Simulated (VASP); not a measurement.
# A VASP study of EuCd2Sb2 (r2SCAN + rVV10 + U): structure first, properties next, part 5 of 11

How well does r2SCAN + rVV10 + U reproduce what experiment finds for EuCd2Sb2? The cell is relaxed first, and properties follow on it. The start is a computed cell from the Materials Project.

VASP 6.6.1, plane waves and PAW; the level of theory is named at each step.

Still holding for the runs below: The cell holds one magnetic atom, so no antiferromagnetic order fits into it. Experiment finds antiferromagnetic order in this phase (below 7.4 K, arxiv:1806.00559), so this ferromagnetic run describes another state.

So far, gap on the k-mesh (eV): step 2 (full relaxation (r2SCAN + rVV10 + U)) 0.202; step 3 (single point with fields (r2SCAN + rVV10 + U)) 0.202.

## Step 4: Band structure (r2SCAN + rVV10 + U) (continued)

Level of this step: r2SCAN with rVV10, DFT+U (Eu f 6 eV), spin-polarised from a ferromagnetic start; plane waves and PAW (Eu, Cd, Sb) (VASP).

Spin down. The electronic bands at the labelled points (eV, zero at the valence-band top; v1 is the highest filled band, c1 the lowest empty one):

```csv
point,v4,v3,v2,v1,c1,c2,c3,c4
Γ,-1.55,-0.36,-0.17,-0.17,0.32,1.02,2.15,2.48
0.47 of the way,-2.49,-1.89,-1.00,-0.97,1.17,1.93,2.75,3.22
M,-2.84,-2.29,-2.27,-1.57,0.59,2.48,2.61,4.42
0.53 of the way,-3.26,-2.69,-2.22,-1.81,1.93,2.57,2.61,3.33
K,-3.90,-2.36,-2.36,-2.01,2.31,2.68,2.68,3.87
0.47 of the way,-3.08,-2.46,-1.70,-1.02,1.78,2.28,2.90,3.20
Γ,-1.55,-0.36,-0.17,-0.17,0.32,1.02,2.15,2.48
0.47 of the way,-1.42,-1.19,-0.43,-0.43,0.20,1.58,2.57,2.57
A,-1.09,-1.09,-0.91,-0.91,0.25,1.56,2.53,2.53
0.53 of the way,-2.10,-1.99,-1.65,-1.09,1.30,1.68,2.48,2.73
L,-2.52,-2.50,-1.25,-1.17,1.15,1.37,1.74,2.16
0.47 of the way,-2.95,-2.48,-1.89,-1.37,1.41,1.88,2.33,2.72
H,-3.39,-2.82,-1.83,-1.83,1.81,1.81,3.56,3.94
0.47 of the way,-2.35,-2.05,-1.68,-1.59,1.50,2.01,2.87,3.15
A,-1.09,-1.09,-0.91,-0.91,0.25,1.56,2.53,2.53
jump to L,-2.52,-2.50,-1.25,-1.17,1.15,1.37,1.74,2.16
0.47 of the way,-2.68,-2.42,-1.69,-1.38,0.83,1.75,2.22,2.99
M,-2.84,-2.29,-2.27,-1.57,0.59,2.48,2.61,4.42
jump to K,-3.90,-2.36,-2.36,-2.01,2.31,2.68,2.68,3.87
0.47 of the way,-3.74,-2.32,-2.14,-2.14,2.28,2.28,2.75,3.97
H,-3.39,-2.82,-1.83,-1.83,1.81,1.81,3.56,3.94
```

Of the projections kept (Eu, Cd, Sb), the largest for each band there; the rest of the weight can lie on other orbitals:

```csv
point,v4,v3,v2,v1,c1,c2,c3,c4
Γ,Sb 0.68,Sb 0.64,Sb 0.80,Sb 0.80,Cd 0.58,Sb 0.61,Eu 0.56,Eu 0.51
M,Sb 0.68,Sb 0.68,Sb 0.66,Sb 0.69,Cd 0.61,Sb 0.53,Sb 0.39,Eu 0.56
K,Sb 0.66,Sb 0.67,Sb 0.67,Sb 0.68,Cd 0.35,Sb 0.39,Sb 0.39,Eu 0.55
Γ,Sb 0.68,Sb 0.64,Sb 0.80,Sb 0.80,Cd 0.58,Sb 0.61,Eu 0.56,Eu 0.51
A,Sb 0.71,Sb 0.71,Sb 0.71,Sb 0.71,Cd 0.71,Cd 0.57,Eu 0.57,Eu 0.57
L,Sb 0.68,Sb 0.66,Sb 0.74,Sb 0.76,Eu 0.50,Cd 0.73,Cd 0.44,Cd 0.56
```

The path finds the gap of the mesh within 0.02 eV, so the mesh comes close to both band edges.

## Step 5: Total and projected DOS (r2SCAN + rVV10 + U)

Here the states are counted by energy and projected on the atoms. The mesh is finer than in the run before.

Contents of INCAR:

```
SYSTEM = EuCd2Sb2
PREC = Accurate
ENCUT = 450
EDIFF = 1E-06
NELM = 150
ISMEAR = -5
SIGMA = 0.2
LREAL = .FALSE.
ALGO = Normal
METAGGA = R2SCAN
LUSE_VDW = .TRUE.
IVDW_NL = 2
BPARAM = 11.95
CPARAM = 0.0093
LASPH = .TRUE.
NBANDS = 43
ISPIN = 2
MAGMOM = 6.668 -0.009 -0.009 -0.026 -0.026
LDAU = .TRUE.
LDAUTYPE = 2
LDAUL = 3 -1 -1
LDAUU = 6 0 0
LDAUJ = 0 0 0
LDAUPRINT = 1
LMAXMIX = 6
AMIX = 0.2
BMIX = 1E-04
AMIX_MAG = 0.8
BMIX_MAG = 1E-04
LORBIT = 11
LWAVE = .FALSE.
LCHARG = .FALSE.
KPAR = 4
NEDOS = 2001
```

Contents of POSCAR:

```
EuCd2Sb2
1.0
    4.7192147267      0.0000000000      0.0000000000
   -2.3596073633      4.0869598392      0.0000000000
    0.0000000000      0.0000000000      7.7228826257
Eu Cd Sb
1 2 2
Direct
    0.0000000000      0.0000000000      0.0000000000
    0.6666666700      0.3333333300      0.3670511780
    0.3333333300      0.6666666700      0.6329488220
    0.6666666700      0.3333333300      0.7531574758
    0.3333333300      0.6666666700      0.2468425242
```

Contents of KPOINTS:

```
Automatic mesh
0
Gamma
8 8 5
0 0 0
```

The projector-augmented-wave data sets are Eu, Cd and Sb (PBE family, release 64).

On the command line:

```
> mpirun -np 4 vasp_std
```

The log of the run:

```text
[... set-up lines as in an earlier step ...]
 entering main loop
       N       E                     dE             d eps       ncg     rms          rms(c)
Total rVV10 correction in eV:      1.6062076    65.9557333
Total rVV10 correction in eV:      1.6062076    65.9557333
Total rVV10 correction in eV:      1.6062076    65.9557333
Total rVV10 correction in eV:      1.6062076    65.9557333
DAV:   1     0.237370230645E+03    0.23737E+03   -0.19065E+04 10293   0.325E+03
DAV:   2    -0.909413484754E+02   -0.32831E+03   -0.29618E+03 10043   0.468E+02
DAV:   3    -0.133177938325E+03   -0.42237E+02   -0.41334E+02  9761   0.121E+02
DAV:   4    -0.137982798270E+03   -0.48049E+01   -0.47677E+01 13106   0.283E+01
DAV:   5    -0.138371731956E+03   -0.38893E+00   -0.38836E+00 12424   0.997E+00    0.685E+01
Total rVV10 correction in eV:      1.6070889    65.9557328
Total rVV10 correction in eV:      1.6070889    65.9557328
Total rVV10 correction in eV:      1.6070889    65.9557328
Total rVV10 correction in eV:      1.6070889    65.9557328
DAV:   6    -0.132028817204E+03    0.63429E+01   -0.11835E+01 10130   0.493E+01    0.385E+01
Total rVV10 correction in eV:      1.6142093    65.9557328
Total rVV10 correction in eV:      1.6142093    65.9557328
Total rVV10 correction in eV:      1.6142093    65.9557328
Total rVV10 correction in eV:      1.6142093    65.9557328
DAV:   7    -0.132246676975E+03   -0.21786E+00   -0.16508E+00 11216   0.104E+01    0.224E+01
Total rVV10 correction in eV:      1.6242278    65.9557328
Total rVV10 correction in eV:      1.6242278    65.9557328
Total rVV10 correction in eV:      1.6242278    65.9557328
Total rVV10 correction in eV:      1.6242278    65.9557328
DAV:   8    -0.132223253728E+03    0.23423E-01   -0.49116E-01 12253   0.112E+01    0.126E+01
Total rVV10 correction in eV:      1.6363720    65.9557328
Total rVV10 correction in eV:      1.6363720    65.9557328
Total rVV10 correction in eV:      1.6363720    65.9557328
Total rVV10 correction in eV:      1.6363720    65.9557328
DAV:   9    -0.132190088907E+03    0.33165E-01   -0.41355E-01 11103   0.118E+01    0.829E+00
Total rVV10 correction in eV:      1.6436201    65.9557328
Total rVV10 correction in eV:      1.6436201    65.9557328
Total rVV10 correction in eV:      1.6436201    65.9557328
Total rVV10 correction in eV:      1.6436201    65.9557328
DAV:  10    -0.132210837775E+03   -0.20749E-01   -0.10354E-01 12176   0.257E+00    0.563E+00
Total rVV10 correction in eV:      1.6433508    65.9557328
Total rVV10 correction in eV:      1.6433508    65.9557328
Total rVV10 correction in eV:      1.6433508    65.9557328
Total rVV10 correction in eV:      1.6433508    65.9557328
DAV:  11    -0.132206844327E+03    0.39934E-02   -0.33833E-02 11172   0.360E+00    0.222E+00
Total rVV10 correction in eV:      1.6442557    65.9557328
Total rVV10 correction in eV:      1.6442557    65.9557328
Total rVV10 correction in eV:      1.6442557    65.9557328
Total rVV10 correction in eV:      1.6442557    65.9557328
DAV:  12    -0.132208908693E+03   -0.20644E-02   -0.49054E-03 12976   0.767E-01    0.951E-01
Total rVV10 correction in eV:      1.6441514    65.9557328
Total rVV10 correction in eV:      1.6441514    65.9557328
Total rVV10 correction in eV:      1.6441514    65.9557328
Total rVV10 correction in eV:      1.6441514    65.9557328
DAV:  13    -0.132209040195E+03   -0.13150E-03   -0.10547E-03 11360   0.473E-01    0.959E-01
Total rVV10 correction in eV:      1.6441432    65.9557328
Total rVV10 correction in eV:      1.6441432    65.9557328
Total rVV10 correction in eV:      1.6441432    65.9557328
Total rVV10 correction in eV:      1.6441432    65.9557328
DAV:  14    -0.132209024648E+03    0.15546E-04   -0.42802E-04 12232   0.306E-01    0.359E-01
Total rVV10 correction in eV:      1.6436799    65.9557328
Total rVV10 correction in eV:      1.6436799    65.9557328
Total rVV10 correction in eV:      1.6436799    65.9557328
Total rVV10 correction in eV:      1.6436799    65.9557328
DAV:  15    -0.132208974748E+03    0.49900E-04   -0.25879E-04 10456   0.127E-01    0.202E-01
Total rVV10 correction in eV:      1.6436266    65.9557328
Total rVV10 correction in eV:      1.6436266    65.9557328
Total rVV10 correction in eV:      1.6436266    65.9557328
Total rVV10 correction in eV:      1.6436266    65.9557328
DAV:  16    -0.132208978319E+03   -0.35702E-05   -0.31984E-05 11320   0.308E-02    0.763E-02
Total rVV10 correction in eV:      1.6436923    65.9557328
Total rVV10 correction in eV:      1.6436923    65.9557328
Total rVV10 correction in eV:      1.6436923    65.9557328
Total rVV10 correction in eV:      1.6436923    65.9557328
DAV:  17    -0.132208976028E+03    0.22909E-05   -0.91527E-06 10885   0.423E-02    0.312E-02
Total rVV10 correction in eV:      1.6437389    65.9557328
Total rVV10 correction in eV:      1.6437389    65.9557328
Total rVV10 correction in eV:      1.6437389    65.9557328
Total rVV10 correction in eV:      1.6437389    65.9557328
DAV:  18    -0.132208976020E+03    0.76825E-08   -0.71108E-06 11349   0.403E-02
Total rVV10 correction in eV:      1.6437031    65.9557328
Total rVV10 correction in eV:      1.6437031    65.9557328
Total rVV10 correction in eV:      1.6437031    65.9557328
Total rVV10 correction in eV:      1.6437031    65.9557328
Total rVV10 correction in eV:      1.6437216    65.9557328
Total rVV10 correction in eV:      1.6437216    65.9557328
Total rVV10 correction in eV:      1.6437216    65.9557328
Total rVV10 correction in eV:      1.6437216    65.9557328
   1 F= -.13220898E+03 E0= -.13220898E+03  d E =0.000000E+00  mag=     7.0000
```

It took 5 min on 4 MPI ranks of Intel Xeon 6975P-C (Granite Rapids), shared host; peak memory 3.2 GiB; 20 min of CPU time.

OUTCAR, selected parts (step 5):

```text
   k-points           NKPTS =     40   k-points in BZ     NKDIM =     40   number of bands    NBANDS=     43

   NELECT =      51.0000    total number of electrons

atom =   1  type =  1  l = 3

 onsite density matrix

spin component  1

  0.9782  0.0000 -0.0000 -0.0011 -0.0000  0.0000 -0.0000
  0.0000  0.9785 -0.0000 -0.0000  0.0012  0.0000 -0.0000
 -0.0000 -0.0000  0.9786 -0.0000  0.0000  0.0012  0.0000
 -0.0011 -0.0000 -0.0000  0.9798 -0.0000 -0.0000 -0.0000
 -0.0000  0.0012  0.0000 -0.0000  0.9786  0.0000 -0.0000
  0.0000  0.0000  0.0012 -0.0000  0.0000  0.9785  0.0000
 -0.0000 -0.0000  0.0000 -0.0000 -0.0000  0.0000  0.9800

spin component  2

  0.0008 -0.0000 -0.0000  0.0007 -0.0000 -0.0000  0.0000
 -0.0000  0.0013  0.0000 -0.0000 -0.0002 -0.0000  0.0000
 -0.0000  0.0000  0.0006 -0.0000  0.0000 -0.0002  0.0000
  0.0007 -0.0000 -0.0000  0.0006 -0.0000 -0.0000  0.0000
 -0.0000 -0.0002  0.0000 -0.0000  0.0006 -0.0000 -0.0000
 -0.0000 -0.0000 -0.0002 -0.0000 -0.0000  0.0013 -0.0000
  0.0000  0.0000  0.0000  0.0000 -0.0000 -0.0000  0.0004

 occupancies and eigenvectors

  o =  0.0001  v =  0.0000  0.0000  0.0000  0.0000  0.0000  0.0000  0.0000 -0.6585  0.0000 -0.0000  0.7525 -0.0000  0.0000 -0.0000      0.0000  0.0000  0.0000  0.0000  0.0000  0.0000  0.0000  0.0000  0.0000  0.0000  0.0000  0.0000  0.0000  0.0000
  o =  0.0004  v =  0.0000  0.0000  0.0000  0.0000  0.0000  0.0000  0.0000 -0.0000  0.0000 -0.0000 -0.0000  0.0000 -0.0000  1.0000      0.0000  0.0000  0.0000  0.0000  0.0000  0.0000  0.0000  0.0000  0.0000  0.0000  0.0000  0.0000  0.0000  0.0000
  o =  0.0005  v =  0.0000  0.0000  0.0000  0.0000  0.0000  0.0000  0.0000  0.0000 -0.1137  0.8608  0.0000 -0.4446  0.2201  0.0000      0.0000  0.0000  0.0000  0.0000  0.0000  0.0000  0.0000  0.0000  0.0000  0.0000  0.0000  0.0000  0.0000  0.0000
  o =  0.0005  v =  0.0000  0.0000  0.0000  0.0000  0.0000  0.0000  0.0000 -0.0000 -0.2201 -0.4446 -0.0000 -0.8608 -0.1137  0.0000      0.0000  0.0000  0.0000  0.0000  0.0000  0.0000  0.0000  0.0000  0.0000  0.0000  0.0000  0.0000  0.0000  0.0000
  o =  0.0014  v =  0.0000  0.0000  0.0000  0.0000  0.0000  0.0000  0.0000  0.0000 -0.4269 -0.2224  0.0000  0.1092  0.8697 -0.0000      0.0000  0.0000  0.0000  0.0000  0.0000  0.0000  0.0000  0.0000  0.0000  0.0000  0.0000  0.0000  0.0000  0.0000
  o =  0.0014  v =  0.0000  0.0000  0.0000  0.0000  0.0000  0.0000  0.0000 -0.0000 -0.8697  0.1092 -0.0000  0.2224 -0.4269 -0.0000      0.0000  0.0000  0.0000  0.0000  0.0000  0.0000  0.0000  0.0000  0.0000  0.0000  0.0000  0.0000  0.0000  0.0000
  o =  0.0014  v =  0.0000  0.0000  0.0000  0.0000  0.0000  0.0000  0.0000  0.7525 -0.0000  0.0000  0.6585  0.0000 -0.0000  0.0000      0.0000  0.0000  0.0000  0.0000  0.0000  0.0000  0.0000  0.0000  0.0000  0.0000  0.0000  0.0000  0.0000  0.0000
  o =  0.9773  v = -0.0000 -0.3346 -0.6057  0.0000  0.3111  0.6514  0.0000  0.0000  0.0000  0.0000  0.0000  0.0000  0.0000  0.0000      0.0000  0.0000  0.0000  0.0000  0.0000  0.0000  0.0000  0.0000  0.0000  0.0000  0.0000  0.0000  0.0000  0.0000
  o =  0.9773  v = -0.0000  0.6514 -0.3111  0.0000 -0.6057  0.3346 -0.0000  0.0000  0.0000  0.0000  0.0000  0.0000  0.0000  0.0000      0.0000  0.0000  0.0000  0.0000  0.0000  0.0000  0.0000  0.0000  0.0000  0.0000  0.0000  0.0000  0.0000  0.0000
  o =  0.9777  v = -0.8852 -0.0000 -0.0000 -0.4652 -0.0000 -0.0000 -0.0000  0.0000  0.0000  0.0000  0.0000  0.0000  0.0000  0.0000      0.0000  0.0000  0.0000  0.0000  0.0000  0.0000  0.0000  0.0000  0.0000  0.0000  0.0000  0.0000  0.0000  0.0000
  o =  0.9798  v =  0.0000  0.3111 -0.6514 -0.0000  0.3346 -0.6057  0.0000  0.0000  0.0000  0.0000  0.0000  0.0000  0.0000  0.0000      0.0000  0.0000  0.0000  0.0000  0.0000  0.0000  0.0000  0.0000  0.0000  0.0000  0.0000  0.0000  0.0000  0.0000
  o =  0.9798  v =  0.0000 -0.6057 -0.3346 -0.0000 -0.6514 -0.3111 -0.0000  0.0000  0.0000  0.0000  0.0000  0.0000  0.0000  0.0000      0.0000  0.0000  0.0000  0.0000  0.0000  0.0000  0.0000  0.0000  0.0000  0.0000  0.0000  0.0000  0.0000  0.0000
  o =  0.9800  v = -0.0000 -0.0000  0.0000 -0.0000 -0.0000  0.0000  1.0000  0.0000  0.0000  0.0000  0.0000  0.0000  0.0000  0.0000      0.0000  0.0000  0.0000  0.0000  0.0000  0.0000  0.0000  0.0000  0.0000  0.0000  0.0000  0.0000  0.0000  0.0000
  o =  0.9803  v = -0.4652 -0.0000 -0.0000  0.8852 -0.0000 -0.0000 -0.0000  0.0000  0.0000  0.0000  0.0000  0.0000  0.0000  0.0000      0.0000  0.0000  0.0000  0.0000  0.0000  0.0000  0.0000  0.0000  0.0000  0.0000  0.0000  0.0000  0.0000  0.0000

 E-fermi :   4.0080

 spin component 1
 k-point     1 :       0.0000    0.0000    0.0000
  band No.  band energies     occupation
    ...
     25       2.3505      1.00000
     26       2.3505      1.00000
     27       3.9229      1.00000
     28       4.0013      1.00000
     29       4.0013      1.00000
     30       4.2985      0.00000
     31       4.8926      0.00000
     32       5.6923      0.00000
     33       5.9736      0.00000
     34       5.9736      0.00000
    ...

 k-point     2 :       0.1250    0.0000    0.0000
  band No.  band energies     occupation
    ...
     25       2.2436      1.00000
     26       2.3701      1.00000
     27       2.8740      1.00000
     28       3.6111      1.00000
     29       3.7208      1.00000
     30       4.8268      0.00000
     31       5.3544      0.00000
     32       5.9551      0.00000
     33       6.5094      0.00000
     34       6.6741      0.00000
    ...

  Total       -0.0758403     -0.0758403     -0.0077469     -0.0000000      0.0000000     -0.0000000
  in kB       -0.8157579     -0.8157579     -0.0833277     -0.0000000      0.0000000     -0.0000000
  external PRESSURE =      -0.5716145 kB  Pullay stress =       0.0000000 kB

 POSITION                                       TOTAL-FORCE (eV/Angst)
 -----------------------------------------------------------------------------------
      0.00000      0.00000      0.00000         0.000000      0.000000      0.000000
      2.35961      1.36232      2.83469        -0.000000      0.000000      0.003694
     -0.00000      2.72464      4.88819         0.000000      0.000000     -0.003694
      2.35961      1.36232      5.81655        -0.000000     -0.000000     -0.000547
     -0.00000      2.72464      1.90634         0.000000      0.000000      0.000547
 -----------------------------------------------------------------------------------
    total drift:                                0.000000      0.000000      0.000000

  FREE ENERGIE OF THE ION-ELECTRON SYSTEM (eV)
  ---------------------------------------------------
  free  energy   TOTEN  =      -132.2089760201 eV

  energy  without entropy=     -132.2089760201  energy(sigma->0) =     -132.20897602

 magnetization (x)
# of ion       s       p       d       f       tot
--------------------------------------------------
    1       -0.025  -0.195   0.049   6.840   6.668
    2       -0.003  -0.005  -0.001   0.000  -0.009
    3       -0.003  -0.005  -0.001   0.000  -0.009
    4       -0.006  -0.020   0.001   0.000  -0.025
    5       -0.006  -0.020   0.001   0.000  -0.025
--------------------------------------------------
tot         -0.042  -0.246   0.049   6.840   6.600

[... 6 parts as in an earlier step ...]

[... 15 further parts left out ...]
```

Numbers from this step:

```yaml
irreducible_k_points: 40
free_energy_toten: -132.2090 eV
fermi_energy: 4.008 eV
pressure: -0.05716 GPa
moment_of_the_cell_from_the_last_line_of_the_log: 7 μB
conduction_bottom_at_k: 0, 0, 0.2
least_direct_gap_at_k: 0, 0, 0
gap_on_the_k_mesh: 0.2016 eV
least_direct_gap_on_the_k_mesh: 0.2972 eV
```

The density of states has structure finer than the step of the table below, so its rows give means over 0.5 eV, whole bins alone (the curve runs from -8.61 to 3.68 eV). Peaks (eV: height): total up -8.32: 5.97, -1.93: 10.0, -1.73: 39.9; total down -8.29: 7.45, -4.45: 2.62, -2.45: 2.61, -1.53: 2.61; Eu f up -1.93: 6.59, -1.73: 37.7; Cd d up -8.32: 2.89; Cd d down -8.29: 3.62.

States under -8.6 eV and over 3.7 eV are left out, among them most of the Cd d (centred near -9.4 eV) states; flat bands give spikes narrower than the energy grid, so sums over such rows miss the true count of states. The density of states by energy, zero at the valence-band top; means over each step; values in states/eV/cell:

```csv
energy (eV),total up,total down,Eu f up,Cd d up,Cd d down,Sb s up,Sb s down
-8.0,0.0809,0.119,0,0.0395,0.0579,0.0220,0.0328
-7.5,0,0,0,0,0,0,0
-7.0,0,0,0,0,0,0,0
-6.5,0,0,0,0,0,0,0
-6.0,0,0,0,0,0,0,0
-5.5,7.4e-5,0,0,0,0,0,0
-5.0,1.25,1.11,0.00168,0.0246,0.0214,0.0238,0.0203
-4.5,1.82,1.91,0.00926,0.0505,0.0534,0.0919,0.101
-4.0,0.412,0.481,0.00456,0.0118,0.0136,0.0219,0.0308
-3.5,0.498,0.420,0.00743,0.00971,0.00864,0.00748,0.00747
-3.0,1.26,0.997,0.0320,0.0216,0.0172,0.0124,0.00985
-2.5,2.16,1.99,0.182,0.0412,0.0376,0.0140,0.0145
-2.0,5.88,1.74,3.82,0.0637,0.0513,0.00573,0.0107
-1.5,6.23,2.23,4.51,0.0590,0.0832,0.0124,0.00710
-1.0,1.17,0.898,0.263,0.0361,0.0381,0.00385,0.00187
-0.5,0.315,0.238,0.0395,0.0125,0.0113,7.6e-4,3.4e-4
0.0,0.0208,0.00159,0.00192,9.5e-4,4.2e-5,7.8e-5,1.8e-5
0.5,0.147,0.0553,8.5e-4,0.00362,0.00109,0.00636,0.00413
1.0,1.04,0.531,0.00512,0.0225,0.0134,0.0274,0.0172
1.5,1.90,1.38,0.0109,0.0316,0.0287,0.0660,0.0401
2.0,1.82,1.92,0.00952,0.0277,0.0336,0.0753,0.0842
2.5,2.06,1.86,0.0117,0.0361,0.0346,0.0578,0.0649
3.0,2.13,1.67,0.0106,0.0376,0.0347,0.0498,0.0420
```

The gap on this mesh is 0.20 eV.

(Continued in part 6 of 11.)

[Lines on the potential files, build, host, timing and source positions are cut from VASP's logs without a mark.]

[Logs are printed without paths, hosts, clocks, repeated set-up lines and the standing remarks that a program may print on its own settings, such as how far it seeks lower states.]

[Hosts, paths, dates, database ids (printed as entryN), source tags and the programs' standing remarks are cut or masked in the printed files.]

[A measured line is paired with the nearest computed mode of its activity, which favours agreement.]

[In band tables of VASP the shares of atoms and orbitals are scaled to a sum of 1 inside the atoms' spheres.]
